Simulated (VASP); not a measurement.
# Which magnetic order does AlV2C take?

Aim: compare collinear orders of AlV2C. The start is a computed cell from the Materials Project.

Calculated with VASP 6.6.1; PBEsol, DFT+U (V d 2 eV), spin-polarised, from parallel moments; plane waves and PAW (V, Al, C), in the first sound run; inputs show where later runs differ.

This is a report of a sequence of runs, with most program output left out.

**1. The starting structure**

The structure is hexagonal, space group P6_3/mmc (No. 194). Conventional cell: a = 2.888 Å, b = 2.888 Å, c = 13.105 Å, α = 90.00°, β = 90.00°, γ = 120.00°. Nearest to V lie 3 C at 2.02 Å and 3 Al at 2.72 Å. Nearest to Al lie 6 V at 2.72 Å and 6 Al at 2.89 Å. Nearest to C lie 6 V at 2.02 Å. Farther neighbours are not listed.

Coordinates:

```xyz
8
Lattice="2.8876 0.0000 0.0000 -1.4438 2.5007 0.0000 0.0000 0.0000 13.1048" Properties=species:S:1:pos:R:3 pbc="T T T"
V     0.0000    1.6672   11.9728
V     1.4438    0.8336    1.1320
V     1.4438    0.8336    5.4204
V     0.0000    1.6672    7.6845
Al    1.4438    0.8336    9.8286
Al    0.0000    1.6672    3.2762
C     0.0000    0.0000    6.5524
C     0.0000    0.0000    0.0000
```

**2. Magnetic order, start order fm, signs ++++**

Each run starts from other signs of the moments at the same geometry and cutoff; gentle mixing helps it keep them. Any wave vector in a name is a fraction of the reciprocal vectors of the first cell as typed.

Contents of INCAR:

```
SYSTEM = AlV2C
PREC = Normal
ENCUT = 480
EDIFF = 1E-06
NELM = 150
ISMEAR = 0
SIGMA = 0.05
LREAL = .FALSE.
ALGO = Normal
GGA = PS
NBANDS = 31
ISPIN = 2
MAGMOM = 2 2 2 2 0 0 0 0
LDAU = .TRUE.
LDAUTYPE = 2
LDAUL = 2 -1 -1
LDAUU = 2 0 0
LDAUJ = 0 0 0
LDAUPRINT = 1
LASPH = .TRUE.
LMAXMIX = 4
LORBIT = 11
LWAVE = .FALSE.
LCHARG = .TRUE.
AMIX = 0.2
BMIX = 1E-04
AMIX_MAG = 0.8
BMIX_MAG = 1E-04
```

Contents of POSCAR:

```
AlV2C
1.0
    2.8875990726      0.0000000000      0.0000000000
   -1.4437995363      2.5007341528      0.0000000000
    0.0000000000      0.0000000000     13.1048231100
V Al C
4 2 2
Direct
    0.3333333333      0.6666666667      0.9136157800
    0.6666666667      0.3333333333      0.0863842200
    0.6666666667      0.3333333333      0.4136157800
    0.3333333333      0.6666666667      0.5863842200
    0.6666666667      0.3333333333      0.7500000000
    0.3333333333      0.6666666667      0.2500000000
    0.0000000000      0.0000000000      0.5000000000
    0.0000000000      0.0000000000      0.0000000000
```

Contents of KPOINTS:

```
Automatic mesh
0
Gamma
7 7 2
0 0 0
```

The projector-augmented-wave data sets are V, Al and C (PBE family, release 64).

The run is started by

```sh
$ mpirun -np 1 vasp_std
```

Run time: 44 s. Hardware: 1 MPI rank of Intel Xeon 6975P-C (Granite Rapids), shared host; peak memory 0.2 GiB.

The magnetic state follows from one typed start and may not be the lowest. The k-mesh is coarse for a metal. A U on the itinerant d states of such a compound is hard to justify; it moves the bands at the Fermi level. The PAW data sets were made with PBE, which is usual practice but a small mismatch for other functionals. The data set V keeps the semicore shell frozen, which is cheaper and a little less accurate.

Numbers from this step:

- electronic cycles: 19
- electrons: 34
- free energy (TOTEN): -60.8710 eV
- energy at zero smearing: -60.8682 eV
- Fermi energy: 7.622 eV
- moment of the cell, from the last line of the log: 0.6378 μB
- labelled metallic, from the levels on this mesh: yes

Spin moment in the PAW sphere by atom:

| atom | spin moment in the PAW sphere (μB) |
| --- | --- |
| V1 | 0.156 |
| V2 | 0.156 |
| V3 | 0.156 |
| V4 | 0.156 |
| Al5 | -0.002 |
| Al6 | -0.002 |
| C7 | -0.014 |
| C8 | -0.014 |

Force by atom:

| atom | x (eV/Å) | y (eV/Å) | z (eV/Å) | size |
| --- | --- | --- | --- | --- |
| V1 | 0.0000 | 0.0000 | -0.0745 | 0.0745 |
| V2 | 0.0000 | 0.0000 | 0.0745 | 0.0745 |
| V3 | 0.0000 | 0.0000 | -0.0745 | 0.0745 |
| V4 | 0.0000 | 0.0000 | 0.0745 | 0.0745 |
| Al5 | 0.0000 | 0.0000 | 0.0000 | 0.0000 |
| Al6 | 0.0000 | 0.0000 | 0.0000 | 0.0000 |
| C7 | 0.0000 | 0.0000 | 0.0000 | 0.0000 |
| C8 | 0.0000 | 0.0000 | 0.0000 | 0.0000 |

Spin density in the ac plane at fractional y = 0.333, with atoms of V and Al within 0.2 Å of it.

Values in e/Å³, 24 rows by 15 columns, each cell a mean:
```
0.00 0.00 0.01 0.01 0.00 0.00 0.00 0.00 0.00 0.00 0.00 0.00 0.00 0.00 0.00
0.00 0.01 0.01 0.01 0.01 0.00 0.00 0.00 0.00 0.00 0.00 0.00 0.00 0.00 0.00
0.01 0.01 0.01 0.01 0.01 0.01 0.00 0.00 0.00 0.00 0.00 0.00 0.00 0.00 0.00
0.01 0.01 0.01 0.01 0.01 0.01 0.00 0.00 0.00 0.00 0.00 0.00 0.00 0.00 0.00
0.00 0.00 0.00 0.00 0.00 0.00 0.00 0.00 0.00 0.00 0.00 0.00 0.00 0.00 0.00
0.00 0.00 0.00 0.00 0.00 0.00 0.00 0.00 0.00 0.00 0.00 0.00 0.00 0.00 0.00
0.00 0.00 0.00 0.00 0.00 0.00 0.00 0.00 0.00 0.00 0.00 0.00 0.00 0.00 0.00
0.00 0.00 0.00 0.00 0.00 0.00 0.00 0.00 0.00 0.00 0.00 0.00 0.00 0.00 0.00
0.01 0.01 0.01 0.01 0.01 0.01 0.00 0.00 0.00 0.00 0.00 0.00 0.00 0.00 0.00
0.01 0.01 0.01 0.01 0.01 0.01 0.00 0.00 0.00 0.00 0.00 0.00 0.00 0.00 0.00
0.00 0.01 0.01 0.01 0.01 0.00 0.00 0.00 0.00 0.00 0.00 0.00 0.00 0.00 0.00
0.00 0.00 0.00 0.00 0.00 0.00 0.00 0.00 0.00 0.00 0.00 0.00 0.00 0.00 0.00
0.00 0.00 0.00 0.00 0.00 0.00 0.01 0.02 0.02 0.03 0.02 0.03 0.02 0.02 0.01
0.00 0.00 0.00 0.00 0.00 0.00 0.01 0.04 0.07 0.10 0.11 0.10 0.07 0.04 0.01
0.01 0.00 0.00 0.00 0.00 0.01 0.02 0.04 0.06 0.08 0.09 0.08 0.06 0.04 0.02
0.01 0.00 0.00 0.00 0.00 0.01 0.01 0.01 0.02 0.02 0.01 0.02 0.02 0.01 0.01
0.00 0.00 0.00 0.00 0.00 0.00 0.00 0.00 0.00 0.00 0.00 0.00 0.00 0.00 0.00
0.00 0.00 0.00 0.00 0.00 0.00 0.00 0.00 0.00 0.00 0.00 0.00 0.00 0.00 0.00
0.00 0.00 0.00 0.00 0.00 0.00 0.00 0.00 0.00 0.00 0.00 0.00 0.00 0.00 0.00
0.00 0.00 0.00 0.00 0.00 0.00 0.00 0.01 0.01 0.01 0.01 0.01 0.01 0.01 0.00
0.01 0.00 0.00 0.00 0.00 0.01 0.01 0.02 0.03 0.03 0.03 0.03 0.03 0.02 0.01
0.01 0.00 0.00 0.00 0.00 0.01 0.01 0.04 0.07 0.10 0.11 0.10 0.07 0.04 0.01
0.00 0.00 0.00 0.00 0.00 0.00 0.01 0.03 0.06 0.08 0.08 0.08 0.06 0.03 0.01
0.00 0.00 0.00 0.00 0.00 0.00 0.00 0.01 0.01 0.01 0.01 0.01 0.01 0.01 0.00
```
Columns run along a (2.9 Å), rows up along c (13.1 Å). Atoms in or near the plane, at fractional coordinates: V at (0.67, 0.09), V at (0.67, 0.41), Al at (0.67, 0.75).

Valence density in the ac plane at fractional y = 0.333, with atoms of V and Al within 0.2 Å of it. It is the smooth field of the valence electrons, not physical close to the nuclei.

Values in e/Å³, 24 rows by 15 columns, each cell a mean:
```
0.5 0.6 0.6 0.6 0.6 0.4 0.4 0.3 0.2 0.2 0.2 0.2 0.2 0.3 0.4
0.3 0.4 0.5 0.5 0.4 0.3 0.3 0.2 0.2 0.2 0.2 0.2 0.2 0.2 0.3
0.3 0.3 0.3 0.3 0.3 0.3 0.2 0.2 0.2 0.2 0.2 0.2 0.2 0.2 0.2
0.2 0.2 0.2 0.2 0.2 0.2 0.2 0.2 0.2 0.3 0.3 0.3 0.2 0.2 0.2
0.2 0.2 0.2 0.2 0.2 0.2 0.2 0.2 0.2 0.2 0.2 0.2 0.2 0.2 0.2
0.2 0.2 0.2 0.2 0.2 0.2 0.2 0.2 0.1 0.0 0.0 0.0 0.1 0.2 0.2
0.2 0.2 0.2 0.2 0.2 0.2 0.2 0.2 0.1 0.1 0.1 0.1 0.1 0.2 0.2
0.2 0.2 0.2 0.2 0.2 0.2 0.2 0.2 0.3 0.3 0.3 0.3 0.3 0.2 0.2
0.2 0.2 0.2 0.2 0.2 0.2 0.2 0.2 0.2 0.2 0.2 0.2 0.2 0.2 0.2
0.3 0.3 0.4 0.4 0.3 0.3 0.2 0.2 0.2 0.2 0.2 0.2 0.2 0.2 0.2
0.4 0.5 0.5 0.5 0.5 0.4 0.3 0.2 0.2 0.2 0.2 0.2 0.2 0.2 0.3
0.5 0.6 0.7 0.7 0.6 0.5 0.4 0.3 0.3 0.2 0.2 0.2 0.3 0.3 0.4
0.5 0.5 0.5 0.5 0.5 0.4 0.4 0.4 0.5 0.5 0.6 0.5 0.5 0.4 0.4
0.3 0.3 0.3 0.3 0.3 0.3 0.5 0.8 1.2 1.6 1.8 1.6 1.2 0.8 0.5
0.3 0.2 0.2 0.2 0.2 0.3 0.4 0.7 1.1 1.5 1.6 1.5 1.1 0.7 0.4
0.2 0.2 0.2 0.2 0.2 0.2 0.2 0.3 0.3 0.4 0.4 0.4 0.3 0.3 0.2
0.2 0.2 0.2 0.2 0.2 0.2 0.2 0.2 0.2 0.2 0.2 0.2 0.2 0.2 0.2
0.2 0.2 0.2 0.2 0.2 0.2 0.2 0.2 0.2 0.2 0.2 0.2 0.2 0.2 0.2
0.2 0.2 0.2 0.2 0.2 0.2 0.2 0.2 0.2 0.2 0.2 0.2 0.2 0.2 0.2
0.2 0.2 0.2 0.2 0.2 0.2 0.2 0.2 0.2 0.2 0.2 0.2 0.2 0.2 0.2
0.2 0.2 0.2 0.2 0.2 0.2 0.3 0.4 0.5 0.7 0.7 0.7 0.5 0.4 0.3
0.3 0.2 0.2 0.2 0.2 0.3 0.5 0.8 1.3 1.8 2.0 1.8 1.3 0.8 0.5
0.4 0.4 0.4 0.4 0.4 0.4 0.4 0.7 1.0 1.2 1.3 1.2 0.9 0.7 0.4
0.5 0.6 0.6 0.6 0.6 0.5 0.4 0.4 0.3 0.3 0.3 0.3 0.3 0.4 0.4
```
Columns run along a (2.9 Å), rows up along c (13.1 Å). Atoms in or near the plane, at fractional coordinates: V at (0.67, 0.09), V at (0.67, 0.41), Al at (0.67, 0.75).

The largest moment at the end is 0.16 μB, and the moments of the cell sum to 0.64 μB.

**3. Magnetic order, start order AFM 1, signs +-+-**

This step: PBEsol, DFT+U (V d 2 eV), spin-polarised, from moments of both signs; plane waves and PAW (V, Al, C) (VASP 6.6.1).

INCAR: that of step 2 with these lines changed.

```diff
@@ -12,3 +12,3 @@
 ISPIN = 2
-MAGMOM = 2 2 2 2 0 0 0 0
+MAGMOM = 2 -2 2 -2 0 0 0 0
 LDAU = .TRUE.
```

POSCAR is that of step 2.

KPOINTS is that of step 2.

The run is started by

```sh
$ mpirun -np 1 vasp_std
```

Elapsed: 44 s, on 1 MPI rank; peak memory 0.19 GiB.

Numbers from this step:

| Item | Value |
| --- | --- |
| electronic cycles | 18 |
| free energy (TOTEN) | -60.8659 eV |
| energy at zero smearing | -60.8605 eV |
| Fermi energy | 7.598 eV |

The spin moment in the PAW sphere vanishes on all atoms.

Force by atom:

| atom | x (eV/Å) | y (eV/Å) | z (eV/Å) | size |
| --- | --- | --- | --- | --- |
| V1 | 0.0000 | 0.0000 | -0.0849 | 0.0849 |
| V2 | 0.0000 | 0.0000 | 0.0849 | 0.0849 |
| V3 | 0.0000 | 0.0000 | -0.0849 | 0.0849 |
| V4 | 0.0000 | 0.0000 | 0.0849 | 0.0849 |
| Al5 | 0.0000 | 0.0000 | 0.0000 | 0.0000 |
| Al6 | 0.0000 | 0.0000 | 0.0000 | 0.0000 |
| C7 | 0.0000 | 0.0000 | 0.0000 | 0.0000 |
| C8 | 0.0000 | 0.0000 | 0.0000 | 0.0000 |

Valence density in the ac plane at fractional y = 0.333, with atoms of V and Al within 0.2 Å of it. It is the smooth field of the valence electrons, not physical close to the nuclei.

Ten even steps from '_' (0.0 e/Å³) to '@' (2.0 e/Å³), each cell a mean:
```
::::----::::......______......
..::::::::......__________....
..............______________..
____________..................
____________......______......
______________________________
______________________________
____________..................
____________..................
..............______________..
..::::::::......__________....
::::----::::........__........
::::::::::::..::::::::::::::..
............::--**%%@@%%**--::
..________....--++##%%##++--..
____________..................
______________________________
______________________________
______________________________
______________________________
____________....::------::....
............::==**@@@@@@**==::
............::--==******==--::
::::----::::..................
```
Columns run along a (2.9 Å), rows up along c (13.1 Å). Atoms in or near the plane, at fractional coordinates: V at (0.67, 0.09), V at (0.67, 0.41), Al at (0.67, 0.75).

The largest moment at the end is 0.00 μB, and the moments of the cell sum to 0.00 μB.

**4. Magnetic order, start order AFM 2, signs ++--**

INCAR: that of step 3 with these lines changed.

```diff
@@ -12,3 +12,3 @@
 ISPIN = 2
-MAGMOM = 2 -2 2 -2 0 0 0 0
+MAGMOM = 2 2 -2 -2 0 0 0 0
 LDAU = .TRUE.
@@ -23,3 +23,3 @@
 LWAVE = .FALSE.
-LCHARG = .TRUE.
+LCHARG = .FALSE.
 AMIX = 0.2
```

POSCAR is that of step 3.

KPOINTS is that of step 3.

The run is started by

```sh
$ mpirun -np 1 vasp_std
```

Run time: 53 s. Hardware: 1 MPI rank; peak memory 0.2 GiB.

The largest moment at the end is 0.27 μB, and the moments of the cell sum to 0.00 μB.

**5. Magnetic order, start order AFM 3, signs +--+**

INCAR: that of step 4 with these lines changed.

```diff
@@ -12,3 +12,3 @@
 ISPIN = 2
-MAGMOM = 2 2 -2 -2 0 0 0 0
+MAGMOM = 2 -2 -2 2 0 0 0 0
 LDAU = .TRUE.
```

POSCAR is that of step 4.

KPOINTS is that of step 4.

The run is started by

```sh
$ mpirun -np 1 vasp_std
```

It took 37 s on 1 MPI rank; peak memory 0.2 GiB.

The spin moment in the PAW sphere vanishes on all atoms.

The largest moment at the end is 0.00 μB, and the moments of the cell sum to 0.00 μB.

**6. Magnetic order, start order ferri 4, signs +++-**

INCAR: that of step 5 with these lines changed.

```diff
@@ -12,3 +12,3 @@
 ISPIN = 2
-MAGMOM = 2 -2 -2 2 0 0 0 0
+MAGMOM = 2 2 2 -2 0 0 0 0
 LDAU = .TRUE.
```

POSCAR is that of step 5.

KPOINTS is that of step 5.

The run is started by

```sh
$ mpirun -np 1 vasp_std
```

Run time: 59 s. Hardware: 1 MPI rank; peak memory 0.2 GiB.

Spin moment in the PAW sphere by atom:

| atom | spin moment in the PAW sphere (μB) |
| --- | --- |
| V1 | 0.157 |
| V2 | 0.157 |
| V3 | 0.155 |
| V4 | 0.155 |
| Al5 | -0.002 |
| Al6 | -0.002 |
| C7 | -0.014 |
| C8 | -0.014 |

The largest moment at the end is 0.16 μB, and the moments of the cell sum to 0.64 μB.

**7. The series together**

Times are for 1 MPI rank of Intel Xeon 6975P-C (Granite Rapids), shared host. The runs compared:

| no. | start order | energy at zero smearing less the lowest (eV) | moment of the cell, from the last line of the log (μB) | time | memory (GiB) |
| --- | --- | --- | --- | --- | --- |
| 1 | fm | 0 | 0.6378 | 44 s | 0.2 |
| 2 | afm 1 | 0.007741 | 0 | 44 s | 0.19 |
| 3 | afm 2 | 0.01254 | 0 | 53 s | 0.2 |
| 4 | afm 3 | 0.007742 | 0 | 37 s | 0.2 |
| 5 | ferri 4 | 1.85e-6 | 0.6385 | 59 s | 0.2 |

**8. No spin polarisation**

This step: PBEsol, DFT+U (V d 2 eV), no spin polarisation; plane waves and PAW (V, Al, C) (VASP 6.6.1).

A run without spin shows what magnetism as such gains.

INCAR: that of step 6 with these lines changed.

```diff
@@ -10,5 +10,3 @@
 GGA = PS
-NBANDS = 31
-ISPIN = 2
-MAGMOM = 2 2 2 -2 0 0 0 0
+NBANDS = 25
 LDAU = .TRUE.
```

POSCAR is that of step 6.

KPOINTS is that of step 6.

The run is started by

```sh
$ mpirun -np 1 vasp_std
```

Run time: 19 s. Hardware: 1 MPI rank; peak memory 0.16 GiB.

This run has no spin polarisation, so a moment on V, if there is one, isn't seen.

This step gave:

```yaml
electronic_cycles: 19
free_energy_toten: -60.8659 eV
energy_at_zero_smearing: -60.8605 eV
fermi_energy: 7.598 eV
```

Force by atom:

| atom | x (eV/Å) | y (eV/Å) | z (eV/Å) | size |
| --- | --- | --- | --- | --- |
| V1 | 0.0000 | 0.0000 | -0.0857 | 0.0857 |
| V2 | 0.0000 | 0.0000 | 0.0857 | 0.0857 |
| V3 | 0.0000 | 0.0000 | -0.0857 | 0.0857 |
| V4 | 0.0000 | 0.0000 | 0.0857 | 0.0857 |
| Al5 | 0.0000 | 0.0000 | 0.0000 | 0.0000 |
| Al6 | 0.0000 | 0.0000 | 0.0000 | 0.0000 |
| C7 | 0.0000 | 0.0000 | 0.0000 | 0.0000 |
| C8 | 0.0000 | 0.0000 | 0.0000 | 0.0000 |

Energy at zero smearing: -60.86047 eV.

**9. Summary**

This step: collinear magnetic orders, PBEsol, DFT+U (V d 2 eV); plane waves and PAW (VASP 6.6.1).

Derived from the runs above.

Numbers from this step:

```
mean moment in the lowest run : 0.156 μB
```

Orders, by row:

| order | signs | energy above the lowest (meV/magnetic atom) | total moment (μB) | mean moment on carriers (μB) | gap on the mesh (eV) | signs at the end, of the atoms given a moment |
| --- | --- | --- | --- | --- | --- | --- |
| fm | ++++ | 0 | 0.6378 | 0.156 | 0 | ++++ |
| afm 1 | +-+- | 1.94 | 0 | 0 | 0 | ---- |
| afm 2 | ++-- | 3.13 | 0 | 0.265 | 0 | ++-- |
| afm 3 | +--+ | 1.94 | 0 | 0 | 0 | ---- |
| ferri 4 | +++- | 0 | 0.6385 | 0.156 | 0 | ++++ |
| nm |  | 1.94 | 0 | 0 | 0 | - |

**10. Summary of results**

| Item | Value |
| --- | --- |
| mean moment in the lowest run | 0.156 μB |

In words: The lowest run started as fm and holds 0.16 μB on average over the atoms that were given a moment; the next state, from afm 1, lies 1.9 meV a magnetic atom higher, and it lost its moments on the way, so it is no antiferromagnet. The starts fm and ferri 4 ended within 0.5 meV of each other, with moments of like size, so they probably reached one state. It ends with the signs ++++ and a net moment of 0.64 μB a cell: the moments given at the start all parallel. The starts afm 1, afm 3 and ferri 4 ended with other signs than typed, or lost moments. On this k mesh the moments and energy differences of a metal are not converged, and no denser mesh was tried, so the order found is tentative. No other collinear orders were tried, and their comparison leaves spin-orbit coupling out.

[Lines on the potential files, build, host, timing and source positions are cut from VASP's logs without a mark.]

[Logs are printed without paths, hosts, clocks, repeated set-up lines and the standing remarks that a program may print on its own settings, such as how far it seeks lower states.]

[Hosts, paths, dates, database ids (printed as entryN), source tags and the programs' standing remarks are cut or masked in the printed files.]

[In band tables of VASP the shares of atoms and orbitals are scaled to a sum of 1 inside the atoms' spheres.]

[Runs that stopped without an error message from VASP are left out.]
